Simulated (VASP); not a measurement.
# Ba2CaMoO6 (Fm-3m) in VASP: notebook

The runs below take Ba2CaMoO6 through single point, with PBEsol.

Everything below comes from runs of VASP 6.6.1. Logs are shortened: lines on timing, memory, paths and dates and some standing lists are left out, and cuts for length are marked.

### 1 The cell of the first run

The structure is cubic, space group Fm-3m (No. 225). The conventional cell has a = 8.527 Å, b = 8.527 Å, c = 8.527 Å, α = 90.00°, β = 90.00°, γ = 90.00°. Within 4.0 Å of Ba (site symmetry -43m) lie 12 O at 3.02 Å and 4 Ca at 3.69 Å and 4 Mo at 3.69 Å. Ca (site symmetry m-3m) has 6 O at 2.32 Å within 3.1 Å. Mo (site symmetry m-3m) has 6 O at 1.95 Å within 2.6 Å. O (site symmetry 4mm) has 1 Mo at 1.95 Å and 1 Ca at 2.32 Å within 2.6 Å.

### 2 Single point, PBEsol

Contents of INCAR:

```
SYSTEM = Ba2CaMoO6
  PREC = Accurate
  ENCUT = 600
  EDIFF = 1E-6
  ISMEAR = -1
  SIGMA = 0.05
  LREAL = .FALSE.
  LASPH = .TRUE.
  NELM = 120
  ALGO = Normal
  ISIF = 2
  LWAVE = .FALSE.
  LCHARG = .FALSE.
  GGA = PS
  NBANDS = 51
  GGA_COMPAT = .FALSE.
```

Contents of KPOINTS:

```
Automatic mesh
0
G
  6 6 6
  0 0 0
```

Contents of POSCAR:

```
Ba2CaMoO6
1.0
    0.0000000000      4.2632635845      4.2632635845
    4.2632635845      0.0000000000      4.2632635845
    4.2632635845      4.2632635845      0.0000000000
Ba Ca Mo O
2 1 1 6
Direct
    0.2500000000      0.2500000000      0.2500000000
    0.7500000000      0.7500000000      0.7500000000
    0.0000000000      0.0000000000      0.0000000000
    0.5000000000      0.5000000000      0.5000000000
    0.7281400000      0.2718600000      0.2718600000
    0.2718600000      0.7281400000      0.2718600000
    0.2718600000      0.7281400000      0.7281400000
    0.7281400000      0.2718600000      0.7281400000
    0.2718600000      0.2718600000      0.7281400000
    0.7281400000      0.7281400000      0.2718600000
```

Potentials or basis: VASP PAW PBE potentials, release 64 (Ba_sv, Ca_sv, Mo_sv, O).

Launch:

```console
> cat potpaw_PBE.64/Ba_sv/POTCAR potpaw_PBE.64/Ca_sv/POTCAR potpaw_PBE.64/Mo_sv/POTCAR potpaw_PBE.64/O/POTCAR > POTCAR
> mpirun -np 1 vasp_std > vasp.out
```

OUTCAR:

```text
SYSTEM = Ba2CaMoO6
   PREC = Accurate
   ENCUT = 600
   EDIFF = 1E-6
   ISMEAR = -1
   LREAL = .FALSE.
   LASPH = .TRUE.
   NELM = 120
   ISIF = 2
   GGA = PS

 ion  position               nearest neighbor table
   1  0.250  0.250  0.250-   5 3.02   6 3.02   9 3.02   7 3.02   8 3.02   9 3.02   6 3.02   7 3.02
                            10 3.02   5 3.02   8 3.02  10 3.02   3 3.69   4 3.69   3 3.69   3 3.69
   2  0.750  0.750  0.750-   6 3.02   7 3.02   9 3.02   5 3.02   8 3.02   9 3.02   5 3.02   6 3.02
                            10 3.02   7 3.02   8 3.02  10 3.02   4 3.69   3 3.69   4 3.69   4 3.69
   3  0.000  0.000  0.000-   5 2.32   6 2.32   7 2.32   8 2.32   9 2.32  10 2.32   1 3.69   2 3.69
                             2 3.69   2 3.69   2 3.69   1 3.69   1 3.69   1 3.69
   4  0.500  0.500  0.500-   5 1.95   6 1.95   7 1.95   8 1.95   9 1.95  10 1.95   1 3.69   2 3.69
                             1 3.69   1 3.69   1 3.69   2 3.69   2 3.69   2 3.69
   5  0.728  0.272  0.272-   4 1.95   3 2.32   1 3.02   1 3.02   2 3.02   2 3.02
   6  0.272  0.728  0.272-   4 1.95   3 2.32   1 3.02   1 3.02   2 3.02   2 3.02
   7  0.272  0.728  0.728-   4 1.95   3 2.32   2 3.02   1 3.02   1 3.02   2 3.02
   8  0.728  0.272  0.728-   4 1.95   3 2.32   2 3.02   1 3.02   1 3.02   2 3.02
   9  0.272  0.272  0.728-   4 1.95   3 2.32   1 3.02   1 3.02   2 3.02   2 3.02
  10  0.728  0.728  0.272-   4 1.95   3 2.32   2 3.02   1 3.02   1 3.02   2 3.02

  LATTYP: Found a face centered cubic cell.
 ALAT       =     8.5265271690

  Lattice vectors:

 A1 = (   0.0000000000,   4.2632635845,   4.2632635845)
 A2 = (   4.2632635845,   0.0000000000,   4.2632635845)
 A3 = (   4.2632635845,   4.2632635845,   0.0000000000)

Analysis of symmetry for initial positions (statically):
=====================================================================
 Subroutine PRICEL returns:
 Original cell was already a primitive cell.

 Routine SETGRP: Setting up the symmetry group for a
 face centered cubic supercell.

 Subroutine GETGRP returns: Found 48 space group operations
 (whereof 48 operations were pure point group operations)
 out of a pool of 48 trial point group operations.

The static configuration has the point symmetry O_h .

Analysis of symmetry for dynamics (positions and initial velocities):
=====================================================================
 Subroutine PRICEL returns:
 Original cell was already a primitive cell.

 Routine SETGRP: Setting up the symmetry group for a
 face centered cubic supercell.

 Subroutine GETGRP returns: Found 48 space group operations
 (whereof 48 operations were pure point group operations)
 out of a pool of 48 trial point group operations.

The dynamic configuration has the point symmetry O_h .

 Subroutine INISYM returns: Found 48 space group operations
 (whereof 48 operations are pure point group operations),
 and found     1 'primitive' translations

----------------------------------------------------------------------------------------

                                     Primitive cell

  volume of cell :     154.9732

  direct lattice vectors                    reciprocal lattice vectors
     0.000000000  4.263263584  4.263263584    -0.117281043  0.117281043  0.117281043
     4.263263584  0.000000000  4.263263584     0.117281043 -0.117281043  0.117281043
     4.263263584  4.263263584  0.000000000     0.117281043  0.117281043 -0.117281043

  length of vectors
     6.029165181  6.029165181  6.029165181     0.203136725  0.203136725  0.203136725

  position of ions in fractional coordinates (direct lattice)
     0.250000000  0.250000000  0.250000000
     0.750000000  0.750000000  0.750000000
     0.000000000  0.000000000  0.000000000
     0.500000000  0.500000000  0.500000000
     0.728140000  0.271860000  0.271860000
     0.271860000  0.728140000  0.271860000
     0.271860000  0.728140000  0.728140000
     0.728140000  0.271860000  0.728140000
     0.271860000  0.271860000  0.728140000
     0.728140000  0.728140000  0.271860000

  ion indices of the primitive-cell ions
   primitive index   ion index
                 1           1
                 2           2
                 3           3
                 4           4
                 5           5
                 6           6
                 7           7
                 8           8
                 9           9
                10          10

----------------------------------------------------------------------------------------

 KPOINTS: Automatic mesh

Automatic generation of k-mesh.
 Grid dimensions read from file:
 generate k-points for:    6    6    6

 Generating k-lattice:

  Cartesian coordinates                     Fractional coordinates (reciprocal lattice)
    -0.019546841  0.019546841  0.019546841     0.166666667  0.000000000  0.000000000
     0.019546841 -0.019546841  0.019546841     0.000000000  0.166666667  0.000000000
     0.019546841  0.019546841 -0.019546841     0.000000000  0.000000000  0.166666667

  Length of vectors
     0.033856121  0.033856121  0.033856121

  Shift w.r.t. Gamma in fractional coordinates (k-lattice)
     0.000000000  0.000000000  0.000000000

 Subroutine IBZKPT returns following result:
 ===========================================

 Found     16 irreducible k-points:

 Following reciprocal coordinates:
            Coordinates               Weight
  0.000000  0.000000  0.000000      1.000000
  0.166667  0.000000  0.000000      8.000000
  0.333333  0.000000  0.000000      8.000000
  0.500000  0.000000  0.000000      4.000000
  0.166667  0.166667  0.000000      6.000000
  0.333333  0.166667  0.000000     24.000000
[... 8 lines left out ...]
 -0.333333  0.333333  0.166667     24.000000
 -0.333333  0.500000  0.166667     12.000000
   k-points           NKPTS =     16   k-points in BZ     NKDIM =     16   number of bands    NBANDS=     51
   number of dos      NEDOS =    301   number of ions     NIONS =     10
   total plane-waves  NPLWV = 110592
   dimension x,y,z NGX =    48 NGY =   48 NGZ =   48
   dimension x,y,z NGXF=    96 NGYF=   96 NGZF=   96
   ions per type =               2   1   1   6
   NGX,Y,Z   is equivalent  to a cutoff of  13.24, 13.24, 13.24 a.u.
   NGXF,Y,Z  is equivalent  to a cutoff of  26.47, 26.47, 26.47 a.u.
 SYSTEM =  Ba2CaMoO6
   PREC   = accura    normal or accurate (medium, high low for compatibility)
   ISTART =      0    job   : 0-new  1-cont  2-samecut
   ICHARG =      2    charge: 1-file 2-atom 10-const
   ISPIN  =      1    spin polarized calculation?
   LNONCOLLINEAR =      F non collinear calculations
   LSORBIT =      F    spin-orbit coupling
   LASPH  =      T    aspherical Exc in radial PAW
   ENCUT  =  600.0 eV  44.10 Ry    6.64 a.u.  12.04 12.04 12.04*2*pi/ulx,y,z
   NELM   =    120;   NELMIN=  2; NELMDL= -5     # of ELM steps
   EDIFF  = 0.1E-05   stopping-criterion for ELM
   LREAL  =      F    real-space projection
   EDIFFG = 0.1E-04   stopping-criterion for IOM
   NSW    =      0    number of steps for IOM
   IBRION =     -1    ionic relax: 0-MD 1-quasi-New 2-CG
   NFREE  =      0    steps in history (QN), initial steepest desc. (CG)
   ISIF   =      2    stress and relaxation
   ISYM   =      2    0-nonsym 1-usesym 2-fastsym
   POTIM  = 0.5000    time-step for ionic-motion
   TEBEG  =    0.0;   TEEND  =   0.0 temperature during run
   PSTRESS=    0.0 pullay stress
   NELECT =      80.0000    total number of electrons
   NUPDOWN=      -1.0000    fix difference up-down
   EMIN   =  10.00;   EMAX   =-10.00  energy-range for DOS
   EFERMI =   0.00;   METHOD = LEGACY
   ISMEAR =    -1;   SIGMA  =   0.05  broadening in eV -4-tet -1-fermi 0-gaus
   EFERMI_NEDOS =   21; number of points for ismear=-14 and -15
   IALGO  =     38    algorithm
   IMIX   =      4    mixing-type and parameters
     AMIX     =   0.40;   BMIX     =  1.00
     AMIX_MAG =   1.60;   BMIX_MAG =  1.00
  volume/ion in A,a.u.               =      15.50       104.58
  Fermi-wavevector in a.u.,A,eV,Ry     =   1.313266  2.481713 23.465521  1.724667
  Thomas-Fermi vector in A             =   2.443601
   LORBIT       =      0    0 simple, 1 ext, 2 COOP (PROOUT), +10 PAW based schemes
   GGA     = PS    functional components
   LHFCALC =     F    Hartree Fock is set to
   AEXX    =    0.0000 exact exchange contribution
   IVDW    =     0    specifies the selected vdW correction
   LEPSILON=     F    determine dielectric tensor
   LRPA    =     F    only Hartree local field effects (RPA)
 non-spin polarized calculation
  energy-cutoff  :      600.00
  volume of cell :      154.97
 maximum number of plane-waves:      5218
   NGX = 25   NGY = 25   NGZ = 25

 number of electron      80.0000015 magnetization

 Free energy of the ion-electron system (eV)
  ---------------------------------------------------
  ext. energy  EPLUGINS =         0.00000000
  ---------------------------------------------------
  free energy    TOTEN  =       -76.83043959 eV

  energy without entropy =      -76.83043958  energy(sigma->0) =      -76.83043959

 E-fermi :   3.4939     XC(G=0): -10.5734

 val. band max:        2.4683891784   @ k =   0.0000   0.0000   0.0000
 cond. band min:       4.4614954926   @ k =   0.5000   0.5000   0.0000
 fundamental gap:      1.9931063141
 Fermi energy:         3.4939175091

 k-point     1 :       0.0000    0.0000    0.0000
  band No.  band energies     occupation
      1     -59.0676      2.00000
      2     -34.7540      2.00000
      3     -33.1890      2.00000
      4     -33.1890      2.00000
      5     -33.1890      2.00000
      6     -23.1925      2.00000
[... 43 lines left out ...]
     50       8.9659      0.00000
     51       8.9663      0.00000
[... 808 lines left out ...]
     50       9.4086      0.00000
     51       9.6559      0.00000

------------------------ aborting loop because EDIFF is reached ----------------------------------------

  FORCE on cell =-STRESS in cart. coord.  units (eV):
  Direction    XX          YY          ZZ          XY          YZ          ZX
  --------------------------------------------------------------------------------------
  -------------------------------------------------------------------------------------
  Total       -6.6285133     -6.6285133     -6.6285133     -0.0000000     -0.0000000      0.0000000
  in kB      -68.5283331    -68.5283331    -68.5283331     -0.0000000     -0.0000000      0.0000000
  external PRESSURE =     -68.5283331 kB  Pullay stress =       0.0000000 kB

 VOLUME and BASIS-vectors are now :
 -----------------------------------------------------------------------------
  energy-cutoff  :      600.00
  volume of cell :      154.97
      direct lattice vectors                 reciprocal lattice vectors
     0.000000000  4.263263584  4.263263584    -0.117281043  0.117281043  0.117281043
     4.263263584  0.000000000  4.263263584     0.117281043 -0.117281043  0.117281043
     4.263263584  4.263263584  0.000000000     0.117281043  0.117281043 -0.117281043

 POSITION                                       TOTAL-FORCE (eV/Angst)
 -----------------------------------------------------------------------------------
      2.13163      2.13163      2.13163         0.000000     -0.000000      0.000000
      6.39490      6.39490      6.39490        -0.000000     -0.000000      0.000000
      0.00000      0.00000      0.00000         0.000000     -0.000000      0.000000
      4.26326      4.26326      4.26326         0.000000     -0.000000      0.000000
      2.31802      4.26326      4.26326         0.279624     -0.000000      0.000000
      4.26326      2.31802      4.26326         0.000000      0.279624      0.000000
      6.20851      4.26326      4.26326        -0.279624     -0.000000      0.000000
      4.26326      6.20851      4.26326         0.000000     -0.279624      0.000000
      4.26326      4.26326      2.31802         0.000000     -0.000000      0.279624
      4.26326      4.26326      6.20851         0.000000     -0.000000     -0.279624
 -----------------------------------------------------------------------------------
    total drift:                               -0.000000      0.000000     -0.000000

  FREE ENERGIE OF THE ION-ELECTRON SYSTEM (eV)
  ---------------------------------------------------
  free  energy   TOTEN  =       -76.8304395853 eV

  energy  without entropy=      -76.8304395848  energy(sigma->0) =      -76.83043959
```

Run time: 3.2 min. Hardware: 1 thread of Intel Xeon (Emerald Rapids), shared host; peak memory 0.42 GiB.

What came out:

| Item | Value |
| --- | --- |
| Free energy | -76.8304 eV |
| Pressure | -6.9 GPa |
| Largest force | 0.280 eV/Å |
| Band gap on the k mesh | 1.99 eV (least direct gap 2.06 eV) |

Forces on the atoms (eV/Å):
```
Ba   0.000  0.000  0.000
Ba   0.000  0.000  0.000
Ca   0.000  0.000  0.000
Mo   0.000  0.000  0.000
O    0.280  0.000  0.000
O    0.000  0.280  0.000
O   -0.280  0.000  0.000
O    0.000 -0.280  0.000
O    0.000  0.000  0.280
O    0.000  0.000 -0.280
```

Caveat: the cell stands under tension; the PAW data sets were made with another functional, which shifts forces and pressure a little; spin-orbit coupling is left out, which moves the levels of the heavy elements. PBEsol gaps usually lie below the measured ones, often by a third to a half.

### 3 Single point, PBEsol

This run uses another cell than the first one, of 15.89 Å³/atom.

Contents of INCAR:

```
ALGO     = Normal         # electronic algorithm
EDIFF    = 1E-6           # SCF threshold, eV
ENCUT    = 600            # plane-wave cutoff, eV
GGA      = PS             # functional
GGA_COMPAT= False        
ISIF     = 2              # what is computed and relaxed
ISMEAR   = -1             # smearing method
LASPH    = True           # aspherical terms in the spheres
LCHARG   = False          # write CHGCAR
LREAL    = False          # projectors in reciprocal space
LWAVE    = False          # write WAVECAR
NBANDS   = 51             # bands
NELM     = 120            # most SCF steps
PREC     = Accurate       # precision mode
SIGMA    = 0.05           # smearing width, eV
```

Contents of KPOINTS:

```
k-points
0
Gamma
  6 6 6
```

POSCAR, as its differences from that of step 2:

```diff
@@ -2,5 +2,5 @@
 1.0
-    0.0000000000      4.2632635845      4.2632635845
-    4.2632635845      0.0000000000      4.2632635845
-    4.2632635845      4.2632635845      0.0000000000
+    0.0000000000      4.2989410891      4.2989410891
+    4.2989410891      0.0000000000      4.2989410891
+    4.2989410891      4.2989410891      0.0000000000
 Ba Ca Mo O
```

Potentials or basis: VASP PAW PBE potentials, release 64 (Ba_sv, Ca_sv, Mo_sv, O).

Launch:

```console
> cat potpaw_PBE.64/Ba_sv/POTCAR potpaw_PBE.64/Ca_sv/POTCAR potpaw_PBE.64/Mo_sv/POTCAR potpaw_PBE.64/O/POTCAR > POTCAR
> mpirun -np 1 vasp_std > vasp.out
```

It took 3.5 min on 1 thread of Intel Xeon (Emerald Rapids), shared host; peak memory 0.45 GiB.

It converged, with:

```
Free energy            : -76.6352 eV
Pressure               : -9.5 GPa
Largest force          : 0.545 eV/Å
Band gap on the k mesh : 1.93 eV (least direct gap 1.99 eV)
```

Forces on the atoms (eV/Å):
```
Ba   0.000  0.000  0.000
Ba   0.000  0.000  0.000
Ca   0.000  0.000  0.000
Mo   0.000  0.000  0.000
O    0.545  0.000  0.000
O    0.000  0.545  0.000
O   -0.545  0.000  0.000
O    0.000 -0.545  0.000
O    0.000  0.000  0.545
O    0.000  0.000 -0.545
```

Levels at points of the mesh, in eV from the valence-band top:
| k point | band 37 | band 38 | band 39 | band 40 | band 41 | band 42 | band 43 | band 44 |
| --- | --- | --- | --- | --- | --- | --- | --- | --- |
| (0.00, 0.00, 0.00) | -0.39 | 0.00 | 0.00 | 0.00 | 2.26 | 2.26 | 2.26 | 4.35 |
| (0.50, 0.00, 0.00) | -0.73 | -0.46 | -0.46 | -0.27 | 2.50 | 2.62 | 2.62 | 5.99 |
| (0.50, 0.50, 0.00) | -0.93 | -0.61 | -0.61 | -0.07 | 1.93 | 2.95 | 2.95 | 5.39 |

Caveat: the cell stands under tension; the PAW data sets were made with another functional, which shifts forces and pressure a little; spin-orbit coupling is left out, which moves the levels of the heavy elements.
